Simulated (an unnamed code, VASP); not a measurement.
# Cross-check of Ga37N36 (start site: Ga_i (6-fold void)) between VASP and the unnamed code, part 2 of 2

Wanted: the spread between two codes on one cell, functional and k mesh. Of the first pair: The structure shown is the start of the unnamed-code relaxation below; VASP solves that cell, so the two are compared at the walk's first step.

VASP 6.6.1 and the unnamed code.

So far. Step 3 (VASP: single point, r2SCAN, start cell, pair 1): The run ends at a pressure of 2.21 GPa, with forces up to 19 eV/Å.

## 6. VASP: single point, r2SCAN, relaxed atoms in a fixed cell, pair 2

Level of this step: r2SCAN; plane waves and PAW (Ga_d, N) (VASP).

The same cell, functional and mesh now go to VASP, with its own data sets.

Input file INCAR:

```
SYSTEM = Ga37N36
PREC = Accurate
ENCUT = 580
EDIFF = 1E-06
NELM = 120
ISMEAR = 0
SIGMA = 0.01
LREAL = Auto
ALGO = Normal
METAGGA = R2SCAN
LASPH = .TRUE.
NELECT = 658
NBANDS = 384
LORBIT = 11
LWAVE = .FALSE.
LCHARG = .FALSE.
ISIF = 2
ISYM = 0
GGA_COMPAT = .FALSE.
EFERMI = MIDGAP
LMIXTAU = .TRUE.
NCORE = 2
```

Input file POSCAR:

```
Ga37N36
1.0
    9.5492592300     -0.0000000087      0.0000000000
   -4.7746296075      8.2699010743      0.0000000000
    0.0000000000      0.0000000000     10.3671611200
Ga N
37 36
Direct
    0.2219300000      0.1130400000      0.2491800000
    0.1110400000      0.2238800000      0.5017300000
    0.2223000000      0.1125600000      0.7472500000
    0.1118000000      0.2232700000      0.0002900000
    0.2212000000      0.4446200000      0.2503300000
    0.1109900000      0.5563000000      0.5016100000
    0.2192700000      0.4435800000      0.7543600000
    0.1117700000      0.5575600000      0.0002700000
    0.2221000000      0.7771200000      0.2491900000
    0.1148700000      0.8919800000      0.4993600000
    0.2223200000      0.7775500000      0.7472200000
    0.1159500000      0.8925000000      0.9929300000
    0.5579800000      0.1129800000      0.2491800000
    0.4428200000      0.2198800000      0.4993900000
    0.5574100000      0.1125900000      0.7472000000
    0.4424600000      0.2189700000      0.9928500000
    0.5467700000      0.4255500000      0.2298800000
    0.4254400000      0.5472500000      0.5143300000
    0.5552900000      0.4435200000      0.7526500000
    0.4440600000      0.5563900000      0.9964900000
    0.5464000000      0.7888300000      0.2293600000
    0.4429700000      0.8918800000      0.4994600000
    0.5553600000      0.7795500000      0.7527000000
    0.4425300000      0.8925300000      0.9928000000
    0.8905100000      0.1139600000      0.2503600000
    0.7786000000      0.2238900000      0.5015600000
    0.8913600000      0.1156900000      0.7542600000
    0.7774900000      0.2233000000      0.0002700000
    0.8905900000      0.4445900000      0.2502000000
    0.7873200000      0.5472700000      0.5140200000
    0.8913000000      0.4436400000      0.7541400000
    0.7785800000      0.5564300000      0.9963900000
    0.9093700000      0.7882600000      0.2300000000
    0.7875700000      0.9093600000      0.5143000000
    0.8914000000      0.7796200000      0.7526100000
    0.7787000000      0.8910700000      0.9964500000
    0.6664300000      0.6681100000      0.3600700000
    0.2218600000      0.1129400000      0.4367600000
    0.1119700000      0.2231700000      0.1888400000
    0.2218300000      0.1130900000      0.9346500000
    0.1113000000      0.2236700000      0.6885800000
    0.2189900000      0.4439800000      0.4380700000
    0.1120900000      0.5569000000      0.1887900000
    0.2218600000      0.4454100000      0.9413100000
    0.1112600000      0.5554400000      0.6884900000
    0.2219800000      0.7781500000      0.4368400000
    0.1227400000      0.8955100000      0.1824800000
    0.2218600000      0.7778100000      0.9346400000
    0.1103500000      0.8890800000      0.6854700000
    0.5567000000      0.1128200000      0.4368400000
    0.4393900000      0.2121500000      0.1824100000
    0.5572700000      0.1131800000      0.9345800000
    0.4458000000      0.2245100000      0.6855200000
    0.5599900000      0.4539500000      0.4360100000
    0.4484900000      0.5580700000      0.1905900000
    0.5553400000      0.4446500000      0.9406700000
    0.4436400000      0.5557000000      0.6951700000
    0.5598900000      0.7749700000      0.4364700000
    0.4397400000      0.8952600000      0.1823600000
    0.5554200000      0.7796300000      0.9407900000
    0.4458300000      0.8890100000      0.6855600000
    0.8909200000      0.1158500000      0.4380800000
    0.7781600000      0.2230300000      0.1888000000
    0.8896300000      0.1132400000      0.9412000000
    0.7794600000      0.2236600000      0.6884300000
    0.8907600000      0.4441300000      0.4380000000
    0.7771300000      0.5578800000      0.1899300000
    0.8896200000      0.4454300000      0.9410400000
    0.7790600000      0.5558500000      0.6949500000
    0.8806200000      0.7746800000      0.4359800000
    0.7770800000      0.8867200000      0.1905100000
    0.8903000000      0.7796400000      0.9405500000
    0.7791800000      0.8912200000      0.6951600000
```

Input file KPOINTS:

```
Points of the shifted mesh
1
Reciprocal
 0.2500000000  0.2500000000  0.2500000000 1
```

The projector-augmented-wave data sets are Ga_d and N (PBE family, release 64).

Started as:

```bash
$ mpirun -np 8 vasp_std
```

The log of the run:

```text
[banner, memory and clock lines left out]
running    8 mpi-ranks, on    1 nodes
[...]
[... a notice as in an earlier step ...]

 LDA part: xc-table for (None), standard interpolation
 POSCAR, INCAR and KPOINTS ok, starting setup
[...]
entering main loop
       N       E                     dE             d eps       ncg     rms          rms(c)
DAV:   1     0.133849048987E+05    0.13385E+05   -0.24796E+05   768   0.355E+03
DAV:   2     0.265601283442E+04   -0.10729E+05   -0.10250E+05   768   0.102E+03
DAV:   3    -0.450067328108E+03   -0.31061E+04   -0.29167E+04   904   0.355E+02
DAV:   4    -0.922425905332E+03   -0.47236E+03   -0.46023E+03   800   0.136E+02
DAV:   5    -0.989419092326E+03   -0.66993E+02   -0.66250E+02  1320   0.492E+01BRMIX: very serious problems
 the old and the new charge density differ
 old charge density:   661.00000 new  658.00000
    0.426E+01
DAV:   6    -0.871265394394E+03    0.11815E+03   -0.22011E+02  1216   0.596E+01    0.137E+01
DAV:   7    -0.819260715052E+03    0.52005E+02   -0.64379E+01   920   0.176E+01    0.102E+01
DAV:   8    -0.857736708959E+03   -0.38476E+02   -0.23830E+01   896   0.367E+01    0.498E+00
DAV:   9    -0.814581848974E+03    0.43155E+02   -0.13573E+01   896   0.133E+01    0.546E+00
[...]
DAV:  21    -0.816530225093E+03   -0.34715E-04   -0.19310E-04  1128   0.363E-02    0.174E-02
DAV:  22    -0.816530230021E+03   -0.49276E-05   -0.40948E-05   888   0.181E-02    0.204E-02
DAV:  23    -0.816530229131E+03    0.88950E-06   -0.48405E-06   688   0.902E-03
   1 F= -.81653023E+03 E0= -.81653023E+03  d E =0.000000E+00
```

Hardware: 8 MPI ranks of Intel Xeon 6975P-C (Granite Rapids), shared host.

Parts of OUTCAR (step 6):

```text
  FREE ENERGIE OF THE ION-ELECTRON SYSTEM (eV)
  ---------------------------------------------------
  free  energy   TOTEN  =      -816.5302291313 eV

  energy  without entropy=     -816.5302291313  energy(sigma->0) =     -816.53022913

[... 1 part as in an earlier step ...]
```

The run ends at a pressure of -2.22 GPa, with forces up to 0.077 eV/Å.

## 7. Comparison

The two programs side by side:

| quantity | unnamed code | VASP | difference |
| --- | --- | --- | --- |
| gap on the k mesh (eV) | 3.160 | 3.134 | +0.026 |

A gap on the mesh is an upper bound, since the band edges may lie between its points. VASP's last cycles still show a density residual of 2e-03, so its state may not be settled. The cell carries a charge of +3 e against a uniform background, so its pressure also hangs on how the neutralising background is counted, and in a defect's cell a gap may be the spacing between its levels.

## 8. Outcome

| Quantity | Value |
| --- | --- |
| r.m.s. force difference (single point, r2SCAN, start cell, pair 1) | 5.8 % of the r.m.s. force |
| difference in gap on the k mesh (single point, r2SCAN, relaxed atoms in a fixed cell, pair 2) | 0.026 eV |

In words: The r.m.s. force difference is 5.8 % of the r.m.s. force (single point, r2SCAN, start cell, pair 1), beyond the 3 % picked in this series as the mark of a large difference. What causes the difference of the single point, r2SCAN, start cell, pair 1 pair stays open here. Such differences can come from data sets, numerical settings and the points named under the comparisons, not from the functional's error against experiment.

[Lines on the potential files, build, host, timing and source positions are cut from VASP's logs without a mark.]

[Logs are printed without paths, hosts, clocks, repeated set-up lines and the standing remarks that a program may print on its own settings, such as how far it seeks lower states.]

[Hosts, paths, dates, database ids (printed as entryN), source tags and the programs' standing remarks are cut or masked in the printed files.]

[VASP runs that did not converge can be left out without a line of their own.]
